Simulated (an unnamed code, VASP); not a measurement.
## SiNi: VASP beside the unnamed code

Aim: how closely do two programs agree when they are given the same cell, functional and k mesh? Of the first pair: The structure shown is the start of the unnamed-code relaxation below; VASP solves that cell, so the two are compared at the walk's first step.

Program: the unnamed code. Level of theory: plane waves, with VASP 6.6.1 beside it; LDA. Results are calculated unless marked as measured.

### 1. Set-up

Symmetry: Pnma, No. 62, orthorhombic system. The conventional cell has a = 5.138 Å, b = 3.392 Å, c = 5.604 Å, α = 90.00°, β = 90.00°, γ = 90.00°. Nearest to Si lie 6 Ni at 2.28 to 2.40 Å. Nearest to Ni lie 6 Si at 2.28 to 2.40 Å. Farther neighbours are not listed.

### 2. The unnamed code: relaxation, LDA

The unnamed code runs on its PAW soft_1 files.

The two programs are compared at the cell with which this relaxation starts, whose forces are those of its first step.

File input.yaml:

```yaml
crystal:
  lattice:
    - [5.1376245683, 0.0, 0.0]
    - [0.0, 3.3918172724, 0.0]
    - [0.0, 0.0, 5.6042907122]
  atoms:
    - { symbol: Si, position: [0.3178091134, 0.75, 0.0858301487] }
    - { symbol: Si, position: [0.1821908866, 0.25, 0.5858301487] }
    - { symbol: Si, position: [0.8178091134, 0.75, 0.4141698513] }
    - { symbol: Si, position: [0.6821908866, 0.25, 0.9141698513] }
    - { symbol: Ni, position: [0.0074284954, 0.25, 0.1900505911] }
    - { symbol: Ni, position: [0.4925715046, 0.75, 0.6900505911] }
    - { symbol: Ni, position: [0.5074284954, 0.25, 0.3099494089] }
    - { symbol: Ni, position: [0.9925715046, 0.75, 0.8099494089] }
kpoints:
  mp_grid: { grid: [8, 12, 8] }
hamiltonian:
  xc: lda
  pseudopotentials: { kind: paw, paw: { folder: soft_1 }, xc_functional: pbe }
scf:
  occupations: { method: methfessel_paxton, width: 0.2 }
output:
  forces: true
  stress: true
  eigenvalues: true
relax:
  adjacent_minimum: "off"
  f_tol: 0.001
  max_steps: 60
  cell: { stress_tol: 0.01, fix: [volume] }
```

On the command line:

```sh
$ dft run input.yaml --threads 8 --pin off --max-ram 16384MiB --backend cpu --events-out ev --progress --plain --runs-dir out
```

Numbers of over 12 decimals in the logs are rounded to 6 here.

The program printed:

```text
Engine: dft, aarch64-unknown-linux-gnu
Pseudopotentials: kind: paw
Pseudopotential: Si, paw, valence charge 4, recommended cutoff 420 eV (normal), soft_1/Si.paw
Pseudopotential: Ni, paw, valence charge 18, recommended cutoff 420 eV (normal), soft_1/Ni.paw
Functional definition: SPW92
  exchange = slater_x
  correlation = pw_c
Crystal: 8 atoms, lattice volume = 97.660 Å³
Basis set: ecut = 420 eV, 1901 PW (Γ)
Bands: 53, of which v1, the nominal top of the filled ones, is band 44 counted from 1 (43 counted from 0)
Symmetry: 8 space group operations
Space group: Pnma (ITA 62), of the structure as read, at distance tolerance 4.6e-5 Å
k-points: 175 of 768
Non-local potential: Si, projectors of the file, l = 0: 2, l = 1: 2, l = 2: 1
Non-local potential: Ni, projectors of the file, l = 0: 3, l = 1: 2, l = 2: 3, l = 3: 1
PAW form: soft (Blöchl's): semilocal exchange-correlation on the pseudo side does not see the compensation charge
PAW frozen core: Si, regenerated for the run's functional, and the local potential with it (the file was generated under x = pbe(κ = 0.804, μ = 0.219515), c = pbe(β = 0.066725))
PAW frozen core: Ni, regenerated for the run's functional, and the local potential with it (the file was generated under x = pbe(κ = 0.804, μ = 0.219515), c = pbe(β = 0.066725))
PAW one-centre angular grid: Si, 110 points (default); XC on 64 Gauss nodes
PAW one-centre angular grid: Ni, 590 points (default); XC on 64 Gauss nodes
Initial density: superposition of atomic densities (chi_scale 0.1, normalization cell, long waves kept (reshape's long-wave potential 0.00 eV rms))
Initial wavefunctions: pseudopotential atomic-orbital guess
Functional: x = slater, c = lda
SCF iter   1: F=—  HF=-25534.755274 eV  |F-HF|=—  |Δ(HF+E_count)|=         —  Δρ=8.59e-2  dr2=8.69e0  ethr=3.10e-3  ⟨swp⟩=7.1  Hψ=36489  notcnv=0
preconditioner: auto → Kerker (q_TF=auto, 2.681 Å⁻¹)  [metal: Δε(μ)=0.013 eV  Ē_g=7.458 eV  σ=0.200 eV  W_gap=0.05  n_scr=34 (ndim 8)  ℏωp=28.1 eV  f_vac=0.000  D(μ)=1.60/eV (n_scr^D=8)]
SCF iter   2: F=—  HF=-25533.570010 eV  |F-HF|=—  |Δ(HF+E_count)|=    1.19e0  S|Δr|=    0.00e0  Δρ=3.64e-2  dr2=2.24e0  ethr=3.10e-3  ⟨swp⟩=2.9  Hψ=15442  notcnv=0  defer=407
SCF iter   3: F=—  HF=-25532.951355 eV  |F-HF|=—  |Δ(HF+E_count)|=   6.19e-1  S|Δr|=    0.00e0  Δρ=2.06e-2  dr2=4.94e-1  ethr=2.54e-3  ⟨swp⟩=2.7  Hψ=14737  notcnv=0  defer=407
SCF iter   4: F=—  HF=-25532.867930 eV  |F-HF|=—  |Δ(HF+E_count)|=   8.34e-2  S|Δr|=    0.00e0  Δρ=6.83e-3  dr2=2.73e-2  ethr=5.61e-4  ⟨swp⟩=2.6  Hψ=14598  notcnv=0  defer=381
SCF iter   5: F=—  HF=-25532.866115 eV  |F-HF|=—  |Δ(HF+E_count)|=   1.81e-3  S|Δr|=    0.00e0  Δρ=2.08e-3  dr2=3.98e-3  ethr=3.10e-5  ⟨swp⟩=2.3  Hψ=13638  notcnv=0  defer=367
SCF iter   6: F=—  HF=-25532.866116 eV  |F-HF|=—  |Δ(HF+E_count)|=   8.88e-7  S|Δr|=    0.00e0  Δρ=7.63e-4  dr2=5.60e-4  ethr=4.52e-6  ⟨swp⟩=1.1  Hψ=9115  notcnv=0  defer=367
SCF iter   7: F=—  HF=-25532.866058 eV  |F-HF|=—  |Δ(HF+E_count)|=   5.76e-5  S|Δr|=    0.00e0  Δρ=1.11e-4  dr2=1.26e-5  ethr=6.37e-7  ⟨swp⟩=2.4  Hψ=13673  notcnv=0  defer=367
SCF iter   8: F=—  HF=-25532.866067 eV  |F-HF|=—  |Δ(HF+E_count)|=   8.15e-6  S|Δr|=    0.00e0  Δρ=2.77e-5  dr2=5.71e-7  ethr=1.44e-8  ⟨swp⟩=2.5  Hψ=15888  notcnv=0  defer=367
SCF iter   9: F=-25532.866066 eV  HF=-25532.866066 eV  |F-HF|=1.05e-8  |Δ(HF+E_count)|=   2.21e-7  S|Δr|=    0.00e0  Δρ=4.63e-6  dr2=1.36e-8  ethr=1.14e-10  ⟨swp⟩=11.0  Hψ=43427  notcnv=0
SCF 1 converged in 9 iterations: F = -25532.866066 eV  dr2 = 1.36e-8
  greatest PAW one-centre occupation: 1.001 electrons in one spin orbital (limit 2), on the Ni atom at site 7 (counted from 0), in its partial waves of l = 1
relax step   1: F+E_penalty+E_count = -25532.86606627 eV  Δ(F+E_penalty+E_count) = +0.000e0 eV  max|allowed force component| = 3.870e-2 eV/Å  Δτ_max = 0.0000 Å  P = -10.099 GPa  Ω = 97.660 Å³  fix = [volume]  reactions: volume -10.099 GPa  (9 SCF iters, dr2 threshold 1.00e-7 eV, accepted)
[...]
relax step   6: F+E_penalty+E_count = -25532.86736221 eV  Δ(F+E_penalty+E_count) = -3.734e-7 eV  max|allowed force component| = 2.241e-4 eV/Å  Δτ_max = 0.0001 Å  P = -9.877 GPa  Ω = 97.660 Å³  energy of the carried Pulay correction = -3.311e-8 eV  fix = [volume]  reactions: volume -9.877 GPa  (4 SCF iters, dr2 threshold 2.57e-10 eV, accepted)
[...]
relax step   7: F+E_penalty+E_count = -25532.86736215 eV  Δ(F+E_penalty+E_count) = +5.787e-8 eV  max|allowed force component| = 2.227e-4 eV/Å  Δτ_max = 0.0000 Å  P = -9.877 GPa  Ω = 97.660 Å³  fix = [volume]  reactions: volume -9.877 GPa  stress off target by 1.83e-3 GPa on what of the cell is left free  SCF on the basis re-selected at this cell (its energy is not comparable with the rows above)  (7 SCF iters)
basis re-selected at this cell: Δ(F+E_penalty+E_count) = +5.787e-8 eV, ΔP = +0.000 GPa vs the last step (what re-selecting the basis moved, of the pressure what is left beyond the Pulay correction that the steps carried, after the strain that the cell walked since its last selection, with what the two solves' SCF thresholds leave and, on support functions, any second-order correction that the steps lacked; it is no m [...]
SCF converged after 7 iterations
Stability not checked: this state was not tested for a lower state beside it, because cold or Methfessel-Paxton smearing, or corrected tetrahedra, fill the levels in a way that the test cannot read (fill_not_monotonic; see scf.lower_state_search)
Free energy (F): -25532.867362 eV
Harris-Foulkes:  -25532.867362 eV  (|F-HF|=1.09e-11)
Internal energy: -25532.872218 eV  (E = F + TS)
E sigma→0 (E₀):  -25532.868576 eV
Entropy (-TS):   0.004856 eV (0.607 meV/atom)
Fermi energy:    14.148059 eV
--- Per-component energies (eV) ---
  E_band       = -1337.624906
  E_kinetic    = 1544.195320
  E_local      = -15114.538690  (includes V_loc(G=0)·N_el)
  E_nonlocal   = -364.633345
  E_hartree    = 7891.184272
  E_xc         = -682.473212
  E_vxc        = -787.097031  (∫ρ·V_xc dr)
  E_paw        = -8296.781805  (= ΣΔE_a)
  E_vpaw       = -2397.923650  (= ΣTr[D̂ρ^β])
  E_aug_tail   = 0.003707  (compensation charges beyond the density's cutoff)
  E_ewald      = -10511.902272
  E_core_change = 2.073808  (= ΣΔE_core)
  E_smearing   = 0.004856  (= −TS)
  E_closure    = -0.000000  (closes the sum)
  Σ components = -25532.867362   (vs F -25532.867362, Δ=0.00e0)
--- Forces (eV/Å), atoms counted from 1 ---
  atom   1  Si    -0.00022267     0.00000000     0.00001490
  atom   2  Si     0.00022267     0.00000000     0.00001490
  atom   3  Si    -0.00022267     0.00000000    -0.00001490
  atom   4  Si     0.00022267    -0.00000000    -0.00001490
  atom   5  Ni     0.00022153    -0.00000000    -0.00017268
  atom   6  Ni    -0.00022153    -0.00000000    -0.00017268
  atom   7  Ni     0.00022153     0.00000000     0.00017268
  atom   8  Ni    -0.00022153     0.00000000     0.00017268
  max |Σ_I F_I| component: 6.94e-18 eV/Å
--- Stress (GPa, compression-positive) ---
       -9.878222       0.000000       0.000000
        0.000000      -9.877103      -0.000000
        0.000000      -0.000000      -9.874916
  P = ⅓ Tr σ = -9.8767 GPa (-98.767 kbar)
--- Band table (eV; the first three rows and the last of 175) ---
  k-point 0: bands = [... 40 lower, 12.2530, 12.9481, 12.9579, 13.2263, 14.8503, 15.4303, 17.5882, 17.7995, ... 5 higher]
  k-point 1: bands = [... 40 lower, 12.4101, 12.8691, 13.1937, 13.2300, 14.9779, 15.6234, 17.1068, 18.1852, ... 5 higher]
  k-point 2: bands = [... 40 lower, 12.6541, 12.6644, 13.2818, 13.7025, 15.1514, 16.1156, 16.4299, 17.5500, ... 5 higher]
  k-point 174: bands = [... 40 lower, 12.2466, 12.2466, 12.2466, 12.2466, 16.6135, 16.6135, 16.6135, 16.6135, ... 5 higher]
--- Relaxed structure (5 steps of the walk, 5 accepted, 2 SCFs on fresh bases) ---
  F+E_penalty+E_count = -25532.86736215 eV   max|allowed force component| = 2.227e-4 eV/Å   (the final SCF, on the basis selected at the relaxed cell)
  cell:  # Å, volume = 97.6597 Å³
    - [5.133595, 0, 0]
    - [0, 3.388054, 1.4783930133445446e-19]
    - [0, 2.442744867504497e-19, 5.614919]
  atoms:
    - { symbol: Si, position: [0.316672, 0.750000, 0.085214] }
    - { symbol: Si, position: [0.183328, 0.25, 0.585214] }
    - { symbol: Si, position: [0.816672, 0.750000, 0.414786] }
    - { symbol: Si, position: [0.683328, 0.25, 0.914786] }
    - { symbol: Ni, position: [0.00660962, 0.25, 0.191165] }
    - { symbol: Ni, position: [0.493390, 0.750000, 0.691165] }
    - { symbol: Ni, position: [0.506610, 0.25, 0.308835] }
    - { symbol: Ni, position: [0.993390, 0.750000, 0.808835] }
```

Elapsed: 45 s, on 8 threads of Arm Neoverse V2, shared host; peak memory 0.99 GiB.

### 3. VASP: single point, LDA, start cell, pair 1

The same cell, functional (in two slightly different forms), mesh and smearing now go to VASP, with its own data sets.

Lines of VASP's logs that name or quote its potential files are left out.

File INCAR:

```
SYSTEM = SiNi
PREC = Accurate
ENCUT = 520
EDIFF = 1E-06
NELM = 120
ISMEAR = 1
SIGMA = 0.2
LREAL = .FALSE.
ALGO = Normal
GGA = CA
NBANDS = 36
LASPH = .TRUE.
LORBIT = 11
LWAVE = .FALSE.
LCHARG = .FALSE.
ISIF = 2
GGA_COMPAT = .FALSE.
KPAR = 2
```

File POSCAR:

```
SiNi
1.0
    5.1376250000      0.0000000000      0.0000000000
    0.0000000000      3.3918170000      0.0000000000
    0.0000000000      0.0000000000      5.6042910000
Si Ni
4 4
Direct
    0.3178091044      0.7500000737      0.0858301255
    0.1821907983      0.2499999263      0.5858300363
    0.8178090071      0.7500000737      0.4141697853
    0.6821908956      0.2499999263      0.9141698745
    0.0074285297      0.2499999263      0.1900506237
    0.4925713730      0.7500000737      0.6900505345
    0.5074284324      0.2499999263      0.3099494655
    0.9925714703      0.7500000737      0.8099493763
```

File KPOINTS:

```
Automatic mesh
0
Gamma
8 12 8
0 0 0
```

The projector-augmented-wave data sets are Si and Ni (LDA family, release 64).

On the command line:

```sh
$ mpirun -np 2 vasp_std
```

The program printed:

```text
[banner, memory and clock lines left out]
running    2 mpi-ranks, on    1 nodes
 distrk:  each k-point on    1 cores,    2 groups
 distr:  one band on    1 cores,    1 groups

 POSCAR found type information on POSCAR SiNi
 POSCAR found :  2 types and       8 ions
 LDA part: xc-table for (Slater(with rela. corr.)+CA(PZ))
 , standard interpolation
 POSCAR, INCAR and KPOINTS ok, starting setup
 FFT: planning ... GRIDC
 FFT: planning ... GRID_SOFT
 FFT: planning ... GRID
 WAVECAR not read
 entering main loop
       N       E                     dE             d eps       ncg     rms          rms(c)
DAV:   1     0.365805846920E+03    0.36581E+03   -0.24525E+04 12600   0.183E+03
DAV:   2    -0.295094017638E+02   -0.39532E+03   -0.38247E+03 12608   0.380E+02
DAV:   3    -0.605612513969E+02   -0.31052E+02   -0.30024E+02 13816   0.129E+02
DAV:   4    -0.617788472393E+02   -0.12176E+01   -0.12066E+01 15612   0.230E+01
DAV:   5    -0.618187132971E+02   -0.39866E-01   -0.39831E-01 15596   0.401E+00    0.276E+01
DAV:   6    -0.709911383912E+02   -0.91724E+01   -0.15289E+02 14604   0.180E+02    0.362E+01
DAV:   7    -0.548459472951E+02    0.16145E+02   -0.46716E+01 14704   0.112E+02    0.631E+00
DAV:   8    -0.550409558982E+02   -0.19501E+00   -0.74432E+00 18652   0.207E+01    0.398E+00
DAV:   9    -0.549041671878E+02    0.13679E+00   -0.67906E-01 15152   0.111E+01    0.802E-01
DAV:  10    -0.549020640293E+02    0.21032E-02   -0.29807E-02 14960   0.180E+00    0.494E-01
DAV:  11    -0.549000933656E+02    0.19707E-02   -0.49879E-03 19352   0.827E-01    0.134E-01
DAV:  12    -0.549000612515E+02    0.32114E-04   -0.36218E-04 14700   0.142E-01    0.796E-02
DAV:  13    -0.549000107016E+02    0.50550E-04   -0.79487E-05 19392   0.108E-01    0.341E-02
   1 F= -.54900007E+02 E0= -.54901477E+02  d E =0.440889E-02
```

Parts of OUTCAR (step 3):

```text
ion  position               nearest neighbor table
   1  0.318  0.750  0.086-   8 2.28   7 2.32   7 2.32   6 2.39   5 2.40   5 2.40   4 2.70   4 2.70

  LATTYP: Found a simple orthorhombic cell.
 ALAT       =     3.3918170000
 B/A-ratio  =     1.5147117312
 C/A-ratio  =     1.6522975738

 Subroutine GETGRP returns: Found  8 space group operations
 (whereof  2 operations were pure point group operations)

The static configuration has the point symmetry S_2 .
 The point group associated with its full space group is D_2h.

 Found    175 irreducible k-points:

   k-points           NKPTS =    175   k-points in BZ     NKDIM =    175   number of bands    NBANDS=     36

   dimension x,y,z NGX =    40 NGY =   28 NGZ =   42
   dimension x,y,z NGXF=    80 NGYF=   56 NGZF=   84

   ENCUT  =  520.0 eV  38.22 Ry    6.18 a.u.   9.55  6.31 10.42*2*pi/ulx,y,z

   NELECT =      56.0000    total number of electrons

 k-points in reciprocal lattice and weights: Automatic mesh
   0.00000000  0.00000000  0.00000000       0.001
   0.12500000  0.00000000  0.00000000       0.003
   0.25000000  0.00000000  0.00000000       0.003
   0.37500000  0.00000000  0.00000000       0.003
   0.50000000  0.00000000  0.00000000       0.001
   0.00000000  0.08333333  0.00000000       0.003
   0.12500000  0.08333333  0.00000000       0.005
   0.25000000  0.08333333  0.00000000       0.005
   0.37500000  0.08333333  0.00000000       0.005
[...]
0.37500000  0.50000000  0.50000000       0.003
   0.50000000  0.50000000  0.50000000       0.001

 average (electrostatic) potential at core
       1 -81.1179       2 -81.1179       3 -81.1179       4 -81.1179       5 -81.6765
       6 -81.6765       7 -81.6765       8 -81.6765

 E-fermi :  10.1696

 k-point     1 :       0.0000    0.0000    0.0000
  band No.  band energies     occupation
    ...
     24       8.1868      2.00000
     25       8.3380      2.00000
     26       8.9748      2.00000
     27       8.9986      2.00000
     28       9.2404      2.00000
     29      10.8601     -0.00001
     30      11.4372     -0.00000
     31      13.5708     -0.00000
     32      13.8471     -0.00000
     33      14.1852      0.00000
    ...

 k-point     2 :       0.1250    0.0000    0.0000
  band No.  band energies     occupation
    ...
     24       8.1895      2.00000
     25       8.3013      2.00000
     26       8.8781      2.00000
     27       9.2156      2.00000
     28       9.2957      2.00000
     29      11.3114     -0.00000
     30      11.6387     -0.00000
     31      13.3916     -0.00000
     32      13.9434     -0.00000
     33      14.1685     -0.00000
    ...

 k-point     3 :       0.2500    0.0000    0.0000
  band No.  band energies     occupation
    ...
     24       8.1847      2.00000
     25       8.2472      2.00000
     26       8.6404      2.00000
     27       9.5961      2.00039
     28       9.7583      2.01328
     29      12.1126     -0.00000
     30      12.3517     -0.00000
     31      12.8360     -0.00000
     32      13.9635     -0.00000
     33      14.1983      0.00000
    ...

  Total       -6.0050221     -6.0007025     -5.8823112      0.0000000      0.0000000      0.0000000
  in kB      -98.5166647    -98.4457987    -96.5035054      0.0000000      0.0000000      0.0000000
  external PRESSURE =     -97.8219896 kB  Pullay stress =       0.0000000 kB

  energy-cutoff  :      520.00
  volume of cell :       97.66
      direct lattice vectors                 reciprocal lattice vectors
     5.137625000  0.000000000  0.000000000     0.194642466  0.000000000  0.000000000
     0.000000000  3.391817000  0.000000000     0.000000000  0.294827227  0.000000000
     0.000000000  0.000000000  5.604291000     0.000000000  0.000000000  0.178434703

 POSITION                                       TOTAL-FORCE (eV/Angst)
 -----------------------------------------------------------------------------------
      1.63278      2.54386      0.48102        -0.028819     -0.000000     -0.013992
      0.93603      0.84795      3.28316         0.028819      0.000000     -0.013992
      4.20160      2.54386      2.32113        -0.028819      0.000000      0.013992
      3.50484      0.84795      5.12327         0.028819      0.000000      0.013992
      0.03816      0.84795      1.06510        -0.015813      0.000000      0.034231
      2.53065      2.54386      3.86724         0.015813      0.000000      0.034231
      2.60698      0.84795      1.73705        -0.015813     -0.000000     -0.034231
      5.09946      2.54386      4.53919         0.015813     -0.000000     -0.034231
 -----------------------------------------------------------------------------------
    total drift:                                0.000071     -0.000052      0.000004

  FREE ENERGIE OF THE ION-ELECTRON SYSTEM (eV)
  ---------------------------------------------------
  free  energy   TOTEN  =       -54.9000069940 eV

  energy  without entropy=      -54.9044158842  energy(sigma->0) =      -54.90147662

 total charge
# of ion       s       p       d       tot
------------------------------------------
    1        0.768   0.848   0.000   1.616
    2        0.768   0.848   0.000   1.616
    3        0.768   0.848   0.000   1.616
    4        0.768   0.848   0.000   1.616
    5        0.503   0.636   8.464   9.603
    6        0.503   0.636   8.464   9.603
    7        0.503   0.636   8.464   9.603
    8        0.503   0.636   8.464   9.603
--------------------------------------------------
tot          5.082   5.937  33.856  44.876

[... 3 further parts left out ...]
```

The run ends at a pressure of -9.78 GPa, with forces up to 0.038 eV/Å.

### 4. Differences

Known differences besides the potentials themselves: the two LDA forms differ slightly; the data sets hold 88 valence electrons in the unnamed code (on its PAW soft_1 files) and 56 in VASP; the cutoff is 420 eV in the unnamed code and 520 eV in VASP; VASP's log shows a relativistic correction to its local exchange, the unnamed code's none. Total energies have different zeros and are not compared.

Forces (eV/Å; atoms numbered as in POSCAR):

```csv
atom,"unnamed code x, y, z","VASP x, y, z"
Si1,"-0.032, 0.000, -0.017","-0.029, 0.000, -0.014"
Si2,"0.032, 0.000, -0.017","0.029, 0.000, -0.014"
Si3,"-0.032, 0.000, 0.017","-0.029, 0.000, 0.014"
Si4,"0.032, 0.000, 0.017","0.029, 0.000, 0.014"
Ni5,"-0.031, 0.000, 0.039","-0.016, 0.000, 0.034"
Ni6,"0.031, 0.000, 0.039","0.016, 0.000, 0.034"
Ni7,"-0.031, 0.000, -0.039","-0.016, 0.000, -0.034"
Ni8,"0.031, 0.000, -0.039","0.016, 0.000, -0.034"
```

The forces differ by 6.9 meV/Å r.m.s., which is 34.1 % of the r.m.s. force of 0.020 eV/Å (both taken over all components).

### 5. The unnamed code: relaxation, LDA

This run makes the geometry at which the two programs are then compared.

The structure compared here is the end of the unnamed-code relaxation.

This is the run of step 2 again, met here at its other cell.

[end of part 1 of 2]

[Lines on the potential files, build, host, timing and source positions are cut from VASP's logs without a mark.]

[Logs are printed without paths, hosts, clocks, repeated set-up lines and the standing remarks that a program may print on its own settings, such as how far it seeks lower states.]

[Hosts, paths, dates, database ids (printed as entryN), source tags and the programs' standing remarks are cut or masked in the printed files.]

[VASP runs that did not converge can be left out without a line of their own.]
